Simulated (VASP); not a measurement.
# HfRu in VASP: notebook

The runs below take HfRu through single point, with r2SCAN.

Program: VASP 6.6.1. These are calculated values, not measurements. Logs are shortened: lines on timing, memory, paths and dates and some standing lists are left out, and cuts for length are marked.

## 1. The cell of the first run

Symmetry: Pm-3m, No. 221, cubic system. The conventional cell has a = 3.233 Å, b = 3.233 Å, c = 3.233 Å, α = 90.00°, β = 90.00°, γ = 90.00°. Hf (site symmetry m-3m) has 8 Ru at 2.80 Å and 6 Hf at 3.23 Å within 3.7 Å. Within 3.7 Å of Ru (site symmetry m-3m) lie 8 Hf at 2.80 Å and 6 Ru at 3.23 Å.

## 2. Single point, r2SCAN

Contents of POSCAR:

```
HfRu
1.0
    3.2330000000      0.0000000000      0.0000000000
    0.0000000000      3.2330000000      0.0000000000
    0.0000000000      0.0000000000      3.2330000000
Hf Ru
1 1
Direct
    0.0000000000      0.0000000000      0.0000000000
    0.5000000000      0.5000000000      0.5000000000
```

Contents of INCAR.step1:

```
  PREC = Accurate
  ENCUT = 520
  ISMEAR = 1
  SIGMA = 0.3
  LREAL = F
  LASPH = T
  NELM = 80
  NBANDS = 19
  GGA = PE
  ALGO = Normal
  EDIFF = 1E-4
  LWAVE = T
  LCHARG = F
```

Contents of INCAR.step2:

```
  PREC = Accurate
  ENCUT = 520
  EDIFF = 1E-7
  ISMEAR = 1
  SIGMA = 0.3
  LREAL = F
  LASPH = T
  NELM = 80
  ALGO = Normal
  ISIF = 2
  LWAVE = F
  LCHARG = T
  METAGGA = R2SCAN
  LMIXTAU = T
  LELF = T
  LVHAR = T
  NBANDS = 19
  ISTART = 1
```

Contents of KPOINTS:

```
regular mesh
0
Gamma
  11 11 11
```

Potentials or basis: VASP PAW PBE potentials, release 64 (Hf_pv, Ru_pv).

Launch:

```
$ cat potpaw_PBE.64/Hf_pv/POTCAR potpaw_PBE.64/Ru_pv/POTCAR > POTCAR
$ cp INCAR.step1 INCAR
$ mpirun -np 1 vasp_std > vasp.out
$ cp INCAR.step2 INCAR
$ mpirun -np 1 vasp_std > vasp.out
```

OUTCAR:

```text
PREC = Accurate
   ENCUT = 520
   EDIFF = 1E-7
   ISMEAR = 1
   LREAL = F
   LASPH = T
   NELM = 80
   ISIF = 2
   METAGGA = R2SCAN
   ISTART = 1

 ion  position               nearest neighbor table
   1  0.000  0.000  0.000-   2 2.80   2 2.80   2 2.80   2 2.80   2 2.80   2 2.80   2 2.80   2 2.80

   2  0.500  0.500  0.500-   1 2.80   1 2.80   1 2.80   1 2.80   1 2.80   1 2.80   1 2.80   1 2.80

  LATTYP: Found a simple cubic cell.
 ALAT       =     3.2330000000

  Lattice vectors:

 A1 = (   3.2330000000,   0.0000000000,   0.0000000000)
 A2 = (   0.0000000000,   3.2330000000,   0.0000000000)
 A3 = (   0.0000000000,   0.0000000000,   3.2330000000)

Analysis of symmetry for initial positions (statically):
=====================================================================
 Subroutine PRICEL returns:
 Original cell was already a primitive cell.

 Routine SETGRP: Setting up the symmetry group for a
 simple cubic supercell.

 Subroutine GETGRP returns: Found 48 space group operations
 (whereof 48 operations were pure point group operations)
 out of a pool of 48 trial point group operations.

The static configuration has the point symmetry O_h .

Analysis of symmetry for dynamics (positions and initial velocities):
=====================================================================
 Subroutine PRICEL returns:
 Original cell was already a primitive cell.

 Routine SETGRP: Setting up the symmetry group for a
 simple cubic supercell.

 Subroutine GETGRP returns: Found 48 space group operations
 (whereof 48 operations were pure point group operations)
 out of a pool of 48 trial point group operations.

The dynamic configuration has the point symmetry O_h .

 Subroutine INISYM returns: Found 48 space group operations
 (whereof 48 operations are pure point group operations),
 and found     1 'primitive' translations

----------------------------------------------------------------------------------------

                                     Primitive cell

  volume of cell :      33.7923

  direct lattice vectors                    reciprocal lattice vectors
     3.233000000  0.000000000  0.000000000     0.309310238  0.000000000  0.000000000
     0.000000000  3.233000000  0.000000000     0.000000000  0.309310238  0.000000000
     0.000000000  0.000000000  3.233000000     0.000000000  0.000000000  0.309310238
[... 74 lines left out ...]
 SYSTEM =  unknown system
   PREC   = accura    normal or accurate (medium, high low for compatibility)
   ISTART =      1    job   : 0-new  1-cont  2-samecut
   ICHARG =      0    charge: 1-file 2-atom 10-const
   ISPIN  =      1    spin polarized calculation?
   LNONCOLLINEAR =      F non collinear calculations
   LSORBIT =      F    spin-orbit coupling
   LASPH  =      T    aspherical Exc in radial PAW
   ENCUT  =  520.0 eV  38.22 Ry    6.18 a.u.   6.01  6.01  6.01*2*pi/ulx,y,z
   NELM   =     80;   NELMIN=  2; NELMDL=  0     # of ELM steps
   EDIFF  = 0.1E-06   stopping-criterion for ELM
   LREAL  =      F    real-space projection
   EDIFFG = 0.1E-05   stopping-criterion for IOM
   NSW    =      0    number of steps for IOM
   IBRION =     -1    ionic relax: 0-MD 1-quasi-New 2-CG
   NFREE  =      0    steps in history (QN), initial steepest desc. (CG)
   ISIF   =      2    stress and relaxation
   ISYM   =      2    0-nonsym 1-usesym 2-fastsym
   POTIM  = 0.5000    time-step for ionic-motion
   TEBEG  =    0.0;   TEEND  =   0.0 temperature during run
   PSTRESS=    0.0 pullay stress
   NELECT =      24.0000    total number of electrons
   NUPDOWN=      -1.0000    fix difference up-down
   EMIN   =  10.00;   EMAX   =-10.00  energy-range for DOS
   EFERMI =   0.00;   METHOD = LEGACY
   ISMEAR =     1;   SIGMA  =   0.30  broadening in eV -4-tet -1-fermi 0-gaus
   EFERMI_NEDOS =   21; number of points for ismear=-14 and -15
   IALGO  =     38    algorithm
   IMIX   =      4    mixing-type and parameters
     AMIX     =   0.40;   BMIX     =  1.00
     AMIX_MAG =   1.60;   BMIX_MAG =  1.00
  volume/ion in A,a.u.               =      16.90       114.02
  Fermi-wavevector in a.u.,A,eV,Ry     =   1.460628  2.760186 29.027123  2.133433
  Thomas-Fermi vector in A             =   2.577055
   LORBIT       =      0    0 simple, 1 ext, 2 COOP (PROOUT), +10 PAW based schemes
   METAGGA = R2SCAN    functional components
   LHFCALC =     F    Hartree Fock is set to
   AEXX    =    0.0000 exact exchange contribution
   IVDW    =     0    specifies the selected vdW correction
   LEPSILON=     F    determine dielectric tensor
   LRPA    =     F    only Hartree local field effects (RPA)
 non-spin polarized calculation
 Methfessel and Paxton  Order N= 1 SIGMA  =   0.30
  energy-cutoff  :      520.00
  volume of cell :       33.79
 maximum number of plane-waves:       925
   NGX = 13   NGY = 13   NGZ = 13

 number of electron      24.0000012 magnetization

 Free energy of the ion-electron system (eV)
  ---------------------------------------------------
  ext. energy  EPLUGINS =         0.00000000
  ---------------------------------------------------
  free energy    TOTEN  =       -72.38060879 eV

  energy without entropy =      -72.38466113  energy(sigma->0) =      -72.38195957

 E-fermi :   8.4311     XC(G=0): -13.7915

 val. band max:        8.3669605199   @ k =   0.3636   0.0000   0.0000
 cond. band min:       8.5086557287   @ k =   0.4545   0.0909   0.0909
 fundamental gap:      0.1416952088
 Fermi energy:         8.4311021841

 k-point     1 :       0.0000    0.0000    0.0000
  band No.  band energies     occupation
      1     -35.5326      2.00000
      2     -35.5326      2.00000
      3     -35.5326      2.00000
      4     -23.2134      2.00000
      5     -23.2134      2.00000
      6     -23.2134      2.00000
[... 505 lines left out ...]
      6     -23.2345      2.00000
[... 11 lines left out ...]
     18      15.7925      0.00000
     19      17.7027      0.00000

 [... further k-points ...]
[... 5 lines left out ...]
  --------------------------------------------------------------------------------------
  -------------------------------------------------------------------------------------
  Total       -0.2914447     -0.2914447     -0.2914447      0.0000000      0.0000000      0.0000000
  in kB      -13.8181405    -13.8181405    -13.8181405      0.0000000      0.0000000      0.0000000
  external PRESSURE =     -13.8181405 kB  Pullay stress =       0.0000000 kB

 VOLUME and BASIS-vectors are now :
 -----------------------------------------------------------------------------
  energy-cutoff  :      520.00
  volume of cell :       33.79
      direct lattice vectors                 reciprocal lattice vectors
     3.233000000  0.000000000  0.000000000     0.309310238  0.000000000  0.000000000
     0.000000000  3.233000000  0.000000000     0.000000000  0.309310238  0.000000000
     0.000000000  0.000000000  3.233000000     0.000000000  0.000000000  0.309310238

 POSITION                                       TOTAL-FORCE (eV/Angst)
 -----------------------------------------------------------------------------------
      0.00000      0.00000      0.00000         0.000000      0.000000      0.000000
      1.61650      1.61650      1.61650         0.000000      0.000000      0.000000
 -----------------------------------------------------------------------------------
    total drift:                                0.000000     -0.000000     -0.000000

  FREE ENERGIE OF THE ION-ELECTRON SYSTEM (eV)
  ---------------------------------------------------
  free  energy   TOTEN  =       -72.3806087877 eV

  energy  without entropy=      -72.3846611318  energy(sigma->0) =      -72.38195957
```

It took 98 s on 1 thread of AMD EPYC 9R45 (Zen 5), shared host; peak memory 0.14 GiB.

What came out:

* Free energy: -72.3806 eV
* Pressure: -1.4 GPa
* Band gap on the k mesh: zero (bands 12 and 13 overlap by 1.15 eV)

Caveat: the PAW data sets were made with another functional, which shifts forces and pressure a little; spin-orbit coupling is left out, which moves the levels of the heavy elements.

## 3. Single point, r2SCAN

Contents of POSCAR:

```
HfRu
1.0
    3.2330000000     -0.0323300000      0.0000000000
   -0.0323300000      3.2330000000      0.0000000000
    0.0000000000      0.0000000000      3.2330000000
Hf Ru
1 1
Direct
    0.0000000000      0.0000000000      0.0000000000
    0.5000000000      0.5000000000      0.5000000000
```

Contents of INCAR.step1:

```
SYSTEM = HfRu
PREC = Accurate ; ENCUT = 520
ISMEAR = 1 ; SIGMA = 0.3
LREAL = .False. ; LASPH = .True.
NELM = 100 ; NBANDS = 19
GGA = PE ; ALGO = Normal
EDIFF = 1E-4 ; LWAVE = .True.
LCHARG = .False.
```

Contents of INCAR.step2:

```
SYSTEM = HfRu
PREC = Accurate ; ENCUT = 520
EDIFF = 1E-6 ; ISMEAR = 1
SIGMA = 0.3 ; LREAL = .False.
LASPH = .True. ; NELM = 100
ALGO = Normal ; ISIF = 2
LWAVE = .False. ; LCHARG = .False.
METAGGA = R2SCAN ; LMIXTAU = .True.
NBANDS = 19 ; ISTART = 1
```

Contents of KPOINTS:

```
regular mesh
0
Gamma
  11 11 11
  0 0 0
```

Potentials or basis: VASP PAW PBE potentials, release 64 (Hf_pv, Ru_pv).

Launch:

```
$ cat potpaw_PBE.64/Hf_pv/POTCAR potpaw_PBE.64/Ru_pv/POTCAR > POTCAR
$ cp INCAR.step1 INCAR
$ mpirun -np 1 vasp_std > vasp.out
$ cp INCAR.step2 INCAR
$ mpirun -np 1 vasp_std > vasp.out
```

Run time: 4.8 min. Hardware: 1 thread of AMD EPYC 9R45 (Zen 5), shared host; peak memory 0.23 GiB.

It converged, with:

* Free energy: -72.3770 eV
* Pressure: -1.3 GPa
* Band gap on the k mesh: zero (bands 12 and 13 overlap by 1.22 eV)

Stress tensor (GPa, compression positive):
```
-1.33  1.73  0.00
 1.73 -1.33  0.00
 0.00  0.00 -1.29
```

Levels at points of the mesh, in eV from the Fermi level:
| k point | band 10 | band 11 | band 12 | band 13 | band 14 | band 15 |
| --- | --- | --- | --- | --- | --- | --- |
| (0.00, 0.00, 0.00) | -1.83 | -1.73 | -1.61 | 2.39 | 2.40 | 5.84 |

Caveat: the PAW data sets were made with another functional, which shifts forces and pressure a little; spin-orbit coupling is left out, which moves the levels of the heavy elements.

## 4. Single point, r2SCAN

Contents of POSCAR:

```
HfRu
1.0
    3.2330000000     -0.0215533333      0.0000000000
   -0.0215533333      3.2330000000      0.0000000000
    0.0000000000      0.0000000000      3.2330000000
Hf Ru
1 1
Direct
    0.0000000000      0.0000000000      0.0000000000
    0.5000000000      0.5000000000      0.5000000000
```

Contents of INCAR.step1:

```
SYSTEM = HfRu
  PREC = Accurate
  ENCUT = 520
  ISMEAR = 1
  SIGMA = 0.3
  LREAL = .FALSE.
  LASPH = .TRUE.
  NELM = 60
  NBANDS = 19
  GGA = PE
  ALGO = Normal
  EDIFF = 1E-4
  LWAVE = .TRUE.
  LCHARG = .FALSE.
```

Contents of INCAR.step2:

```
SYSTEM = HfRu
  PREC = Accurate
  ENCUT = 520
  EDIFF = 1E-6
  ISMEAR = 1
  SIGMA = 0.3
  LREAL = .FALSE.
  LASPH = .TRUE.
  NELM = 60
  ALGO = Normal
  ISIF = 2
  LWAVE = .FALSE.
  LCHARG = .FALSE.
  METAGGA = R2SCAN
  LMIXTAU = .TRUE.
  NBANDS = 19
  ISTART = 1
```

Contents of KPOINTS:

```
Automatic mesh
0
G
  11 11 11
  0 0 0
```

Potentials or basis: VASP PAW PBE potentials, release 64 (Hf_pv, Ru_pv).

Launch:

```
$ cat potpaw_PBE.64/Hf_pv/POTCAR potpaw_PBE.64/Ru_pv/POTCAR > POTCAR
$ cp INCAR.step1 INCAR
$ mpirun -np 1 vasp_std > vasp.out
$ cp INCAR.step2 INCAR
$ mpirun -np 1 vasp_std > vasp.out
```

OUTCAR:

```text
SYSTEM = HfRu
   PREC = Accurate
   ENCUT = 520
   EDIFF = 1E-6
   ISMEAR = 1
   LREAL = .FALSE.
   LASPH = .TRUE.
   NELM = 60
   ISIF = 2
   METAGGA = R2SCAN
   ISTART = 1

 ion  position               nearest neighbor table
   1  0.000  0.000  0.000-   2 2.79   2 2.79   2 2.79   2 2.79   2 2.81   2 2.81   2 2.81   2 2.81

   2  0.500  0.500  0.500-   1 2.79   1 2.79   1 2.79   1 2.79   1 2.81   1 2.81   1 2.81   1 2.81

  LATTYP: Found a base centered orthorhombic cell.
 ALAT       =     4.5416714309
 B/A-ratio  =     1.0134228188
 C/A-ratio  =     0.7118524643

  Lattice vectors:

 A1 = (   3.2330000000,  -0.0215533333,   0.0000000000)
 A2 = (  -0.0215533333,   3.2330000000,   0.0000000000)
 A3 = (   0.0000000000,   0.0000000000,   3.2330000000)

Analysis of symmetry for initial positions (statically):
=====================================================================
 Subroutine PRICEL returns:
 Original cell was already a primitive cell.

 Routine SETGRP: Setting up the symmetry group for a
 base centered orthorhombic supercell.

 Subroutine GETGRP returns: Found  8 space group operations
 (whereof  8 operations were pure point group operations)
 out of a pool of  8 trial point group operations.
[... 157 lines left out ...]
  ext. energy  EPLUGINS =         0.00000000
  ---------------------------------------------------
  free energy    TOTEN  =       -72.37899751 eV

  energy without entropy =      -72.38295713  energy(sigma->0) =      -72.38031739

 E-fermi :   8.4324     XC(G=0): -13.7915

 val. band max:        8.3686023967   @ k =   0.0000   0.0000   0.3636
 cond. band min:       8.4906550959   @ k =  -0.0909   0.0909   0.4545
 fundamental gap:      0.1220526992
 Fermi energy:         8.4323994199

 k-point     1 :       0.0000    0.0000    0.0000
  band No.  band energies     occupation
      1     -35.5396      2.00000
      2     -35.5322      2.00000
      3     -35.5249      2.00000
      4     -23.2146      2.00000
      5     -23.2125      2.00000
      6     -23.2104      2.00000
[... 505 lines left out ...]
      6     -23.2038      2.00000
[... 11 lines left out ...]
     18      16.8140      0.00000
     19      17.7030      0.00000

 [... further k-points ...]
[... 5 lines left out ...]
  --------------------------------------------------------------------------------------
  -------------------------------------------------------------------------------------
  Total       -0.2846695     -0.2846695     -0.2813677      0.2432251      0.0000000      0.0000000
  in kB      -13.4975121    -13.4975121    -13.3409584     11.5324392      0.0000000      0.0000000
  external PRESSURE =     -13.4453275 kB  Pullay stress =       0.0000000 kB

 VOLUME and BASIS-vectors are now :
 -----------------------------------------------------------------------------
  energy-cutoff  :      520.00
  volume of cell :       33.79
      direct lattice vectors                 reciprocal lattice vectors
     3.233000000 -0.021553333  0.000000000     0.309323986  0.002062160  0.000000000
    -0.021553333  3.233000000  0.000000000     0.002062160  0.309323986  0.000000000
     0.000000000  0.000000000  3.233000000     0.000000000  0.000000000  0.309310238

 POSITION                                       TOTAL-FORCE (eV/Angst)
 -----------------------------------------------------------------------------------
      0.00000      0.00000      0.00000        -0.000000      0.000000      0.000000
      1.60572      1.60572      1.61650         0.000000      0.000000      0.000000
 -----------------------------------------------------------------------------------
    total drift:                                0.000000      0.000000     -0.000000

  FREE ENERGIE OF THE ION-ELECTRON SYSTEM (eV)
  ---------------------------------------------------
  free  energy   TOTEN  =       -72.3789975147 eV

  energy  without entropy=      -72.3829571277  energy(sigma->0) =      -72.38031739
```

OSZICAR.step1:

```text
N       E                     dE             d eps       ncg     rms          rms(c)
DAV:   1     0.166766872025E+03    0.16677E+03   -0.14263E+04  8208   0.129E+03
DAV:   2    -0.173629409629E+02   -0.18413E+03   -0.17995E+03  9129   0.363E+02
DAV:   3    -0.215745909102E+02   -0.42116E+01   -0.41818E+01  9510   0.507E+01
DAV:   4    -0.216082302890E+02   -0.33639E-01   -0.33625E-01  9811   0.460E+00
DAV:   5    -0.216087653377E+02   -0.53505E-03   -0.53500E-03  9637   0.509E-01    0.626E+01
DAV:   6    -0.209613239045E+02    0.64744E+00   -0.15851E+00  9078   0.970E+00    0.334E+01
DAV:   7    -0.211776260697E+02   -0.21630E+00   -0.42366E+00  8962   0.891E+00    0.180E+01
DAV:   8    -0.207490709063E+02    0.42856E+00   -0.26033E+00  8686   0.866E+00    0.294E+00
DAV:   9    -0.207422073882E+02    0.68635E-02   -0.71673E-02  9292   0.214E+00    0.216E+00
DAV:  10    -0.207419319705E+02    0.27542E-03   -0.13695E-03  9773   0.237E-01    0.376E-01
DAV:  11    -0.207419261258E+02    0.58447E-05   -0.94979E-05  6873   0.659E-02
   1 F= -.20741926E+02 E0= -.20742833E+02  d E =0.272176E-02
```

Run time: 4.9 min. Hardware: 1 thread of AMD EPYC 9R45 (Zen 5), shared host; peak memory 0.23 GiB.

Results:

```yaml
Free_energy: -72.3790 eV
Pressure: -1.3 GPa
Band_gap_on_the_k_mesh: zero (bands 12 and 13 overlap by 1.20 eV)
```

Stress tensor (GPa, compression positive):
```
-1.35  1.15  0.00
 1.15 -1.35  0.00
 0.00  0.00 -1.33
```

Levels at points of the mesh, in eV from the Fermi level:
| k point | band 9 | band 10 | band 11 | band 12 | band 13 | band 14 | band 15 | band 16 |
| --- | --- | --- | --- | --- | --- | --- | --- | --- |
| (0.00, 0.00, 0.00) | -5.05 | -1.79 | -1.72 | -1.65 | 2.39 | 2.39 | 5.88 | 5.96 |

Caveat: the PAW data sets were made with another functional, which shifts forces and pressure a little; spin-orbit coupling is left out, which moves the levels of the heavy elements.

## 5. Single point, r2SCAN

Contents of POSCAR:

```
HfRu
1.0
    3.2330000000     -0.0107766667      0.0000000000
   -0.0107766667      3.2330000000      0.0000000000
    0.0000000000      0.0000000000      3.2330000000
Hf Ru
1 1
Direct
    0.0000000000      0.0000000000      0.0000000000
    0.5000000000      0.5000000000      0.5000000000
```

Contents of INCAR.step1:

```
PREC = Accurate
ENCUT = 520
ISMEAR = 1
SIGMA = 0.3
LREAL = F
LASPH = T
NELM = 80
NBANDS = 19
GGA = PE
ALGO = Normal
EDIFF = 1E-4
LWAVE = T
LCHARG = F
```

Contents of INCAR.step2:

```
PREC = Accurate
ENCUT = 520
EDIFF = 1E-6
ISMEAR = 1
SIGMA = 0.3
LREAL = F
LASPH = T
NELM = 80
ALGO = Normal
ISIF = 2
LWAVE = F
LCHARG = F
METAGGA = R2SCAN
LMIXTAU = T
NBANDS = 19
ISTART = 1
```

Contents of KPOINTS:

```
regular mesh
0
Gamma
  11 11 11
```

Launch:

```
$ cat potpaw_PBE.64/Hf_pv/POTCAR potpaw_PBE.64/Ru_pv/POTCAR > POTCAR
$ cp INCAR.step1 INCAR
$ mpirun -np 1 vasp_std > vasp.out
$ cp INCAR.step2 INCAR
$ mpirun -np 1 vasp_std > vasp.out
```

It took 4.9 min on 1 thread of AMD EPYC 9R45 (Zen 5), shared host; peak memory 0.23 GiB.

The run converged. Its results:

```
Free energy            : -72.3802 eV
Pressure               : -1.4 GPa
Band gap on the k mesh : zero (bands 12 and 13 overlap by 1.17 eV)
```

Stress tensor (GPa, compression positive):
```
-1.36  0.58  0.00
 0.58 -1.36  0.00
 0.00  0.00 -1.36
```

Levels at points of the mesh, in eV from the Fermi level:
```tsv
k point	band 10	band 11	band 12	band 13	band 14	band 15
(0.00, 0.00, 0.00)	-1.76	-1.72	-1.68	2.39	2.39	5.92
```

Caveat: the PAW data sets were made with another functional, which shifts forces and pressure a little; spin-orbit coupling is left out, which moves the levels of the heavy elements.

## 6. Overview

```tsv
cell	gap on the mesh (eV)	pressure (GPa)
a = 3.233 Å, 2 atoms	none	-1.4
a = 3.233 Å, angles 90.0, 90.0, 91.1°, 2 atoms	none	-1.3
a = 3.233 Å, angles 90.0, 90.0, 90.8°, 2 atoms	none	-1.3
a = 3.233 Å, angles 90.0, 90.0, 90.4°, 2 atoms	none	-1.4
```

Alike in all rows: task single point; level r2SCAN; potentials or basis VASP PAW PBE potentials, release 64 (Hf_pv, Ru_pv); no spin polarisation; k mesh 11 × 11 × 11; cutoff (eV) 520; smearing methfessel-paxton 0.3 eV.

Caveats: the PAW data sets were made with another functional, which shifts forces and pressure a little; spin-orbit coupling is left out, which moves the levels of the heavy elements.

Total energies depend on the potentials used, so only differences within one code and one set of settings carry meaning.

The gap in the log of VASP goes by the Fermi energy; the results here count the filled bands.